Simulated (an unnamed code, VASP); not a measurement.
TiPd in VASP and in the unnamed code

```
CELL_PARAMETERS angstrom
3.13285 0.00000 0.00000
0.00000 3.13285 0.00000
0.00000 0.00000 3.13285
ATOMIC_POSITIONS crystal
Ti 0.50000 0.50000 0.50000
Pd 0.00000 0.00000 0.00000
```

Alike in both runs: functional PBEsol; k mesh 13 × 13 × 13; occupations fermi-dirac, width 0.05 eV; no spin polarisation.

The unnamed code relaxed the structure, and its values are those at the end. VASP's run is a single point on that final structure, the one shown.

```csv
,VASP,unnamed code
version,VASP 6.6.1,unnamed code
potentials or method,"VASP PAW PBE potentials, release 64 (Ti_sv, Pd)","PAW with the unnamed code's default frozen-core files, scalar-relativistic"
plane-wave cutoff (eV),500,420
valence electrons in the cell,22,30
```

```csv
,VASP,unnamed code,unnamed code less VASP
pressure (GPa),-0.1,0.0,+0.09
```

VASP's potentials were made for PBE, not for PBEsol. VASP's potentials hold 22 valence electrons a cell and the unnamed code's 30, so a difference there can come from the potentials and not from the codes.

How long it took:

|  | VASP | unnamed code |
| --- | --- | --- |
| wall time | not given | 12 s |
| run on | 1 core | 1 thread |
| processor | AMD EPYC 7R13 (Zen 3) | Intel Xeon Platinum 8488C (Sapphire Rapids) |
| launch command | `mpirun -np 1 vasp_std > vasp.out` | `dft run input.yaml --threads 1 --pin off --max-ram 2048MiB --backend cpu --events-out ev --progress --plain --runs-dir out` |

Each run was timed once on a shared host, so it is rough. The unnamed code's time covers its whole relaxation, of 6 steps. The unnamed code was a development build. These times show the scale of the cost.
